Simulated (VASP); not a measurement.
# YTe (Fm-3m) in VASP: single point with PBEsol

Aim: the single point of YTe with PBEsol.

Program: VASP 6.6.1. These are calculated values, not measurements. Logs are shortened: lines on timing, memory, paths and dates and some standing lists are left out, and cuts for length are marked.

**1. The cell of the first run**

The structure is cubic, space group Fm-3m (No. 225). Conventional cell: a = 6.080 Å, b = 6.080 Å, c = 6.080 Å, α = 90.00°, β = 90.00°, γ = 90.00°. Y (site symmetry m-3m) has 6 Te at 3.04 Å within 4.0 Å. Te (site symmetry m-3m) has 6 Y at 3.04 Å within 4.0 Å.

**2. Single point, PBEsol**

Contents of INCAR:

```
PREC = Accurate ; ENCUT = 500
EDIFF = 1E-6 ; ISMEAR = -1
SIGMA = 0.0272 ; LREAL = F
LASPH = T ; NELM = 120
ALGO = Normal ; ISIF = 2
LWAVE = F ; LCHARG = F
GGA = PS ; NBANDS = 16
GGA_COMPAT = F
```

Contents of KPOINTS:

```
regular mesh
0
Gamma
  8 8 8
```

Contents of POSCAR:

```
YTe
1.0
    0.0000000000      3.0400000000      3.0400000000
    3.0400000000      0.0000000000      3.0400000000
    3.0400000000      3.0400000000      0.0000000000
Y Te
1 1
Direct
    0.5000000000      0.5000000000      0.5000000000
    0.0000000000      0.0000000000      0.0000000000
```

Potentials or basis: VASP PAW PBE potentials, release 64 (Y_sv, Te).

Launch:

```console
cat potpaw_PBE.64/Y_sv/POTCAR potpaw_PBE.64/Te/POTCAR > POTCAR
mpirun -np 1 vasp_std > vasp.out
```

OUTCAR:

```text
PREC = Accurate
   ENCUT = 500
   EDIFF = 1E-6
   ISMEAR = -1
   LREAL = F
   LASPH = T
   NELM = 120
   ISIF = 2
   GGA = PS

 ion  position               nearest neighbor table
   1  0.500  0.500  0.500-   2 3.04   2 3.04   2 3.04   2 3.04   2 3.04   2 3.04
   2  0.000  0.000  0.000-   1 3.04   1 3.04   1 3.04   1 3.04   1 3.04   1 3.04

  LATTYP: Found a face centered cubic cell.
 ALAT       =     6.0800000000

  Lattice vectors:

 A1 = (   0.0000000000,   3.0400000000,   3.0400000000)
 A2 = (   3.0400000000,   0.0000000000,   3.0400000000)
 A3 = (   3.0400000000,   3.0400000000,   0.0000000000)

Analysis of symmetry for initial positions (statically):
=====================================================================
 Subroutine PRICEL returns:
 Original cell was already a primitive cell.

 Routine SETGRP: Setting up the symmetry group for a
 face centered cubic supercell.

 Subroutine GETGRP returns: Found 48 space group operations
 (whereof 48 operations were pure point group operations)
 out of a pool of 48 trial point group operations.

The static configuration has the point symmetry O_h .

Analysis of symmetry for dynamics (positions and initial velocities):
=====================================================================
 Subroutine PRICEL returns:
 Original cell was already a primitive cell.

 Routine SETGRP: Setting up the symmetry group for a
 face centered cubic supercell.

 Subroutine GETGRP returns: Found 48 space group operations
 (whereof 48 operations were pure point group operations)
 out of a pool of 48 trial point group operations.

The dynamic configuration has the point symmetry O_h .

 Subroutine INISYM returns: Found 48 space group operations
 (whereof 48 operations are pure point group operations),
 and found     1 'primitive' translations

----------------------------------------------------------------------------------------

                                     Primitive cell

  volume of cell :      56.1889

  direct lattice vectors                    reciprocal lattice vectors
     0.000000000  3.040000000  3.040000000    -0.164473684  0.164473684  0.164473684
     3.040000000  0.000000000  3.040000000     0.164473684 -0.164473684  0.164473684
     3.040000000  3.040000000  0.000000000     0.164473684  0.164473684 -0.164473684

  length of vectors
     4.299209230  4.299209230  4.299209230     0.284876778  0.284876778  0.284876778

  position of ions in fractional coordinates (direct lattice)
     0.500000000  0.500000000  0.500000000
     0.000000000  0.000000000  0.000000000

  ion indices of the primitive-cell ions
   primitive index   ion index
                 1           1
                 2           2

----------------------------------------------------------------------------------------

 KPOINTS: regular mesh

Automatic generation of k-mesh.
 Grid dimensions read from file:
 generate k-points for:    8    8    8

 Generating k-lattice:

  Cartesian coordinates                     Fractional coordinates (reciprocal lattice)
    -0.020559211  0.020559211  0.020559211     0.125000000  0.000000000  0.000000000
     0.020559211 -0.020559211  0.020559211     0.000000000  0.125000000  0.000000000
     0.020559211  0.020559211 -0.020559211     0.000000000  0.000000000  0.125000000

  Length of vectors
     0.035609597  0.035609597  0.035609597

  Shift w.r.t. Gamma in fractional coordinates (k-lattice)
     0.000000000  0.000000000  0.000000000

 Subroutine IBZKPT returns following result:
 ===========================================

 Found     29 irreducible k-points:

 Following reciprocal coordinates:
            Coordinates               Weight
  0.000000  0.000000  0.000000      1.000000
  0.125000  0.000000  0.000000      8.000000
  0.250000  0.000000  0.000000      8.000000
  0.375000  0.000000  0.000000      8.000000
  0.500000  0.000000  0.000000      4.000000
  0.125000  0.125000  0.000000      6.000000
[... 16 lines left out ...]
  0.500000  0.250000  0.125000     48.000000
 -0.375000  0.250000  0.125000     24.000000
 [... further k-points ...]
   k-points           NKPTS =     29   k-points in BZ     NKDIM =     29   number of bands    NBANDS=     16
   number of dos      NEDOS =    301   number of ions     NIONS =      2
   total plane-waves  NPLWV =  32768
   dimension x,y,z NGX =    32 NGY =   32 NGZ =   32
   dimension x,y,z NGXF=    64 NGYF=   64 NGZF=   64
   ions per type =               1   1
   NGX,Y,Z   is equivalent  to a cutoff of  12.37, 12.37, 12.37 a.u.
   NGXF,Y,Z  is equivalent  to a cutoff of  24.75, 24.75, 24.75 a.u.
 SYSTEM =  unknown system
   PREC   = accura    normal or accurate (medium, high low for compatibility)
   ISTART =      0    job   : 0-new  1-cont  2-samecut
   ICHARG =      2    charge: 1-file 2-atom 10-const
   ISPIN  =      1    spin polarized calculation?
   LNONCOLLINEAR =      F non collinear calculations
   LSORBIT =      F    spin-orbit coupling
   LASPH  =      T    aspherical Exc in radial PAW
   ENCUT  =  500.0 eV  36.75 Ry    6.06 a.u.   7.84  7.84  7.84*2*pi/ulx,y,z
   NELM   =    120;   NELMIN=  2; NELMDL= -5     # of ELM steps
   EDIFF  = 0.1E-05   stopping-criterion for ELM
   LREAL  =      F    real-space projection
   EDIFFG = 0.1E-04   stopping-criterion for IOM
   NSW    =      0    number of steps for IOM
   IBRION =     -1    ionic relax: 0-MD 1-quasi-New 2-CG
   NFREE  =      0    steps in history (QN), initial steepest desc. (CG)
   ISIF   =      2    stress and relaxation
   ISYM   =      2    0-nonsym 1-usesym 2-fastsym
   POTIM  = 0.5000    time-step for ionic-motion
   TEBEG  =    0.0;   TEEND  =   0.0 temperature during run
   PSTRESS=    0.0 pullay stress
   NELECT =      17.0000    total number of electrons
   NUPDOWN=      -1.0000    fix difference up-down
   EMIN   =  10.00;   EMAX   =-10.00  energy-range for DOS
   EFERMI =   0.00;   METHOD = LEGACY
   ISMEAR =    -1;   SIGMA  =   0.03  broadening in eV -4-tet -1-fermi 0-gaus
   EFERMI_NEDOS =   21; number of points for ismear=-14 and -15
   IALGO  =     38    algorithm
   IMIX   =      4    mixing-type and parameters
     AMIX     =   0.40;   BMIX     =  1.00
     AMIX_MAG =   1.60;   BMIX_MAG =  1.00
  volume/ion in A,a.u.               =      28.09       189.59
  Fermi-wavevector in a.u.,A,eV,Ry     =   1.099025  2.076856 16.433877  1.207856
  Thomas-Fermi vector in A             =   2.235412
   LORBIT       =      0    0 simple, 1 ext, 2 COOP (PROOUT), +10 PAW based schemes
   GGA     = PS    functional components
   LHFCALC =     F    Hartree Fock is set to
   AEXX    =    0.0000 exact exchange contribution
   IVDW    =     0    specifies the selected vdW correction
   LEPSILON=     F    determine dielectric tensor
   LRPA    =     F    only Hartree local field effects (RPA)
 non-spin polarized calculation
  energy-cutoff  :      500.00
  volume of cell :       56.19
 maximum number of plane-waves:      1458
   NGX = 15   NGY = 15   NGZ = 15

 number of electron      17.0000001 magnetization

 Free energy of the ion-electron system (eV)
  ---------------------------------------------------
  ext. energy  EPLUGINS =         0.00000000
  ---------------------------------------------------
  free energy    TOTEN  =       -13.08458285 eV

  energy without entropy =      -13.07778943  energy(sigma->0) =      -13.08118614

 E-fermi :   6.9184     XC(G=0): -10.0739

 val. band max:        6.9061270453   @ k =   0.1250   0.0000   0.0000
 cond. band min:       6.9974577363   @ k =  -0.1250   0.1250   0.0000
 fundamental gap:      0.0913306911
 Fermi energy:         6.9184176119

 k-point     1 :       0.0000    0.0000    0.0000
  band No.  band energies     occupation
      1     -36.7159      2.00000
      2     -16.7357      2.00000
      3     -16.7357      2.00000
      4     -16.7357      2.00000
      5      -6.3453      2.00000
      6       4.7682      2.00000
[... 8 lines left out ...]
     15      12.1450      0.00000
     16      17.3659      0.00000

 k-point     2 :       0.1250    0.0000    0.0000
  band No.  band energies     occupation
      1     -36.7149      2.00000
      2     -16.7582      2.00000
      3     -16.7366      2.00000
      4     -16.7366      2.00000
      5      -6.2020      2.00000
      6       3.7308      2.00000
[... 8 lines left out ...]
     15      12.6655      0.00000
     16      15.4680      0.00000

 k-point     3 :       0.2500    0.0000    0.0000
  band No.  band energies     occupation
      1     -36.7124      2.00000
      2     -16.8118      2.00000
      3     -16.7387      2.00000
      4     -16.7387      2.00000
      5      -5.8249      2.00000
      6       2.1906      2.00000
[... 8 lines left out ...]
     15      13.1481      0.00000
     16      14.3714      0.00000

 k-point     4 :       0.3750    0.0000    0.0000
  band No.  band energies     occupation
      1     -36.7099      2.00000
      2     -16.8640      2.00000
      3     -16.7409      2.00000
      4     -16.7409      2.00000
      5      -5.3850      2.00000
      6       1.0085      2.00000
[... 8 lines left out ...]
     15      12.8382      0.00000
     16      12.8382      0.00000
[... 324 lines left out ...]
 k-point    22 :       0.3750    0.2500    0.1250
  band No.  band energies     occupation
      1     -36.7104      2.00000
      2     -16.8184      2.00000
      3     -16.7660      2.00000
      4     -16.7449      2.00000
      5      -5.6389      2.00000
      6       1.7417      2.00000
[... 8 lines left out ...]
     15      13.0646      0.00000
     16      13.5617      0.00000

 k-point    23 :       0.5000    0.2500    0.1250
  band No.  band energies     occupation
      1     -36.7083      2.00000
      2     -16.8459      2.00000
      3     -16.7765      2.00000
      4     -16.7506      2.00000
      5      -5.3658      2.00000
      6       1.2915      2.00000
[... 8 lines left out ...]
     15      12.5230      0.00000
     16      13.3840      0.00000

 k-point    24 :      -0.3750    0.2500    0.1250
  band No.  band energies     occupation
      1     -36.7075      2.00000
      2     -16.8581      2.00000
      3     -16.7779      2.00000
      4     -16.7549      2.00000
      5      -5.2448      2.00000
      6       1.1152      2.00000
[... 8 lines left out ...]
     15      13.4126      0.00000
     16      13.6825      0.00000

 [... further k-points ...]

------------------------ aborting loop because EDIFF is reached ----------------------------------------

  FORCE on cell =-STRESS in cart. coord.  units (eV):
  Direction    XX          YY          ZZ          XY          YZ          ZX
  --------------------------------------------------------------------------------------
  -------------------------------------------------------------------------------------
  Total        0.0557788      0.0557788      0.0557788     -0.0000000     -0.0000000      0.0000000
  in kB        1.5904828      1.5904828      1.5904828     -0.0000000     -0.0000000      0.0000000
  external PRESSURE =       1.5904828 kB  Pullay stress =       0.0000000 kB

 VOLUME and BASIS-vectors are now :
 -----------------------------------------------------------------------------
  energy-cutoff  :      500.00
  volume of cell :       56.19
      direct lattice vectors                 reciprocal lattice vectors
     0.000000000  3.040000000  3.040000000    -0.164473684  0.164473684  0.164473684
     3.040000000  0.000000000  3.040000000     0.164473684 -0.164473684  0.164473684
     3.040000000  3.040000000  0.000000000     0.164473684  0.164473684 -0.164473684

 POSITION                                       TOTAL-FORCE (eV/Angst)
 -----------------------------------------------------------------------------------
      3.04000      3.04000      3.04000         0.000000      0.000000     -0.000000
      0.00000      0.00000      0.00000         0.000000     -0.000000      0.000000
 -----------------------------------------------------------------------------------
    total drift:                                0.000000     -0.000000      0.000000

  FREE ENERGIE OF THE ION-ELECTRON SYSTEM (eV)
  ---------------------------------------------------
  free  energy   TOTEN  =       -13.0845828533 eV

  energy  without entropy=      -13.0777894271  energy(sigma->0) =      -13.08118614
```

Wall time 20 s (1 thread of Intel Xeon 8481C, shared host); peak memory 0.2 GiB.

Results:

* Free energy: -13.0846 eV
* Pressure: 0.2 GPa
* Band gap on the k mesh: zero (an odd number of electrons rules out a gap without spin polarisation)

Levels at points of the mesh, in eV from the Fermi level:
```
           k point  band 6  band 7  band 8  band 9  band 10  band 11  band 12  band 13
(0.00, 0.00, 0.00)   -2.15   -2.15   -2.15   -0.26    -0.26    -0.26     0.37     0.37
(0.50, 0.00, 0.00)   -6.37   -4.15   -4.15    1.59     1.81     1.81     1.96     4.60
(0.50, 0.50, 0.00)   -5.13   -3.30   -3.30   -1.94     1.30     1.51     2.61     2.61
```

Caveat: the PAW data sets were made with another functional, which shifts forces and pressure a little; spin-orbit coupling is left out, which moves the levels of the heavy elements; an odd number of electrons without spin polarisation forces a metal; a magnetic or distorted state may lie lower.

The gap in the log of VASP goes by the Fermi energy; the results here count the filled bands.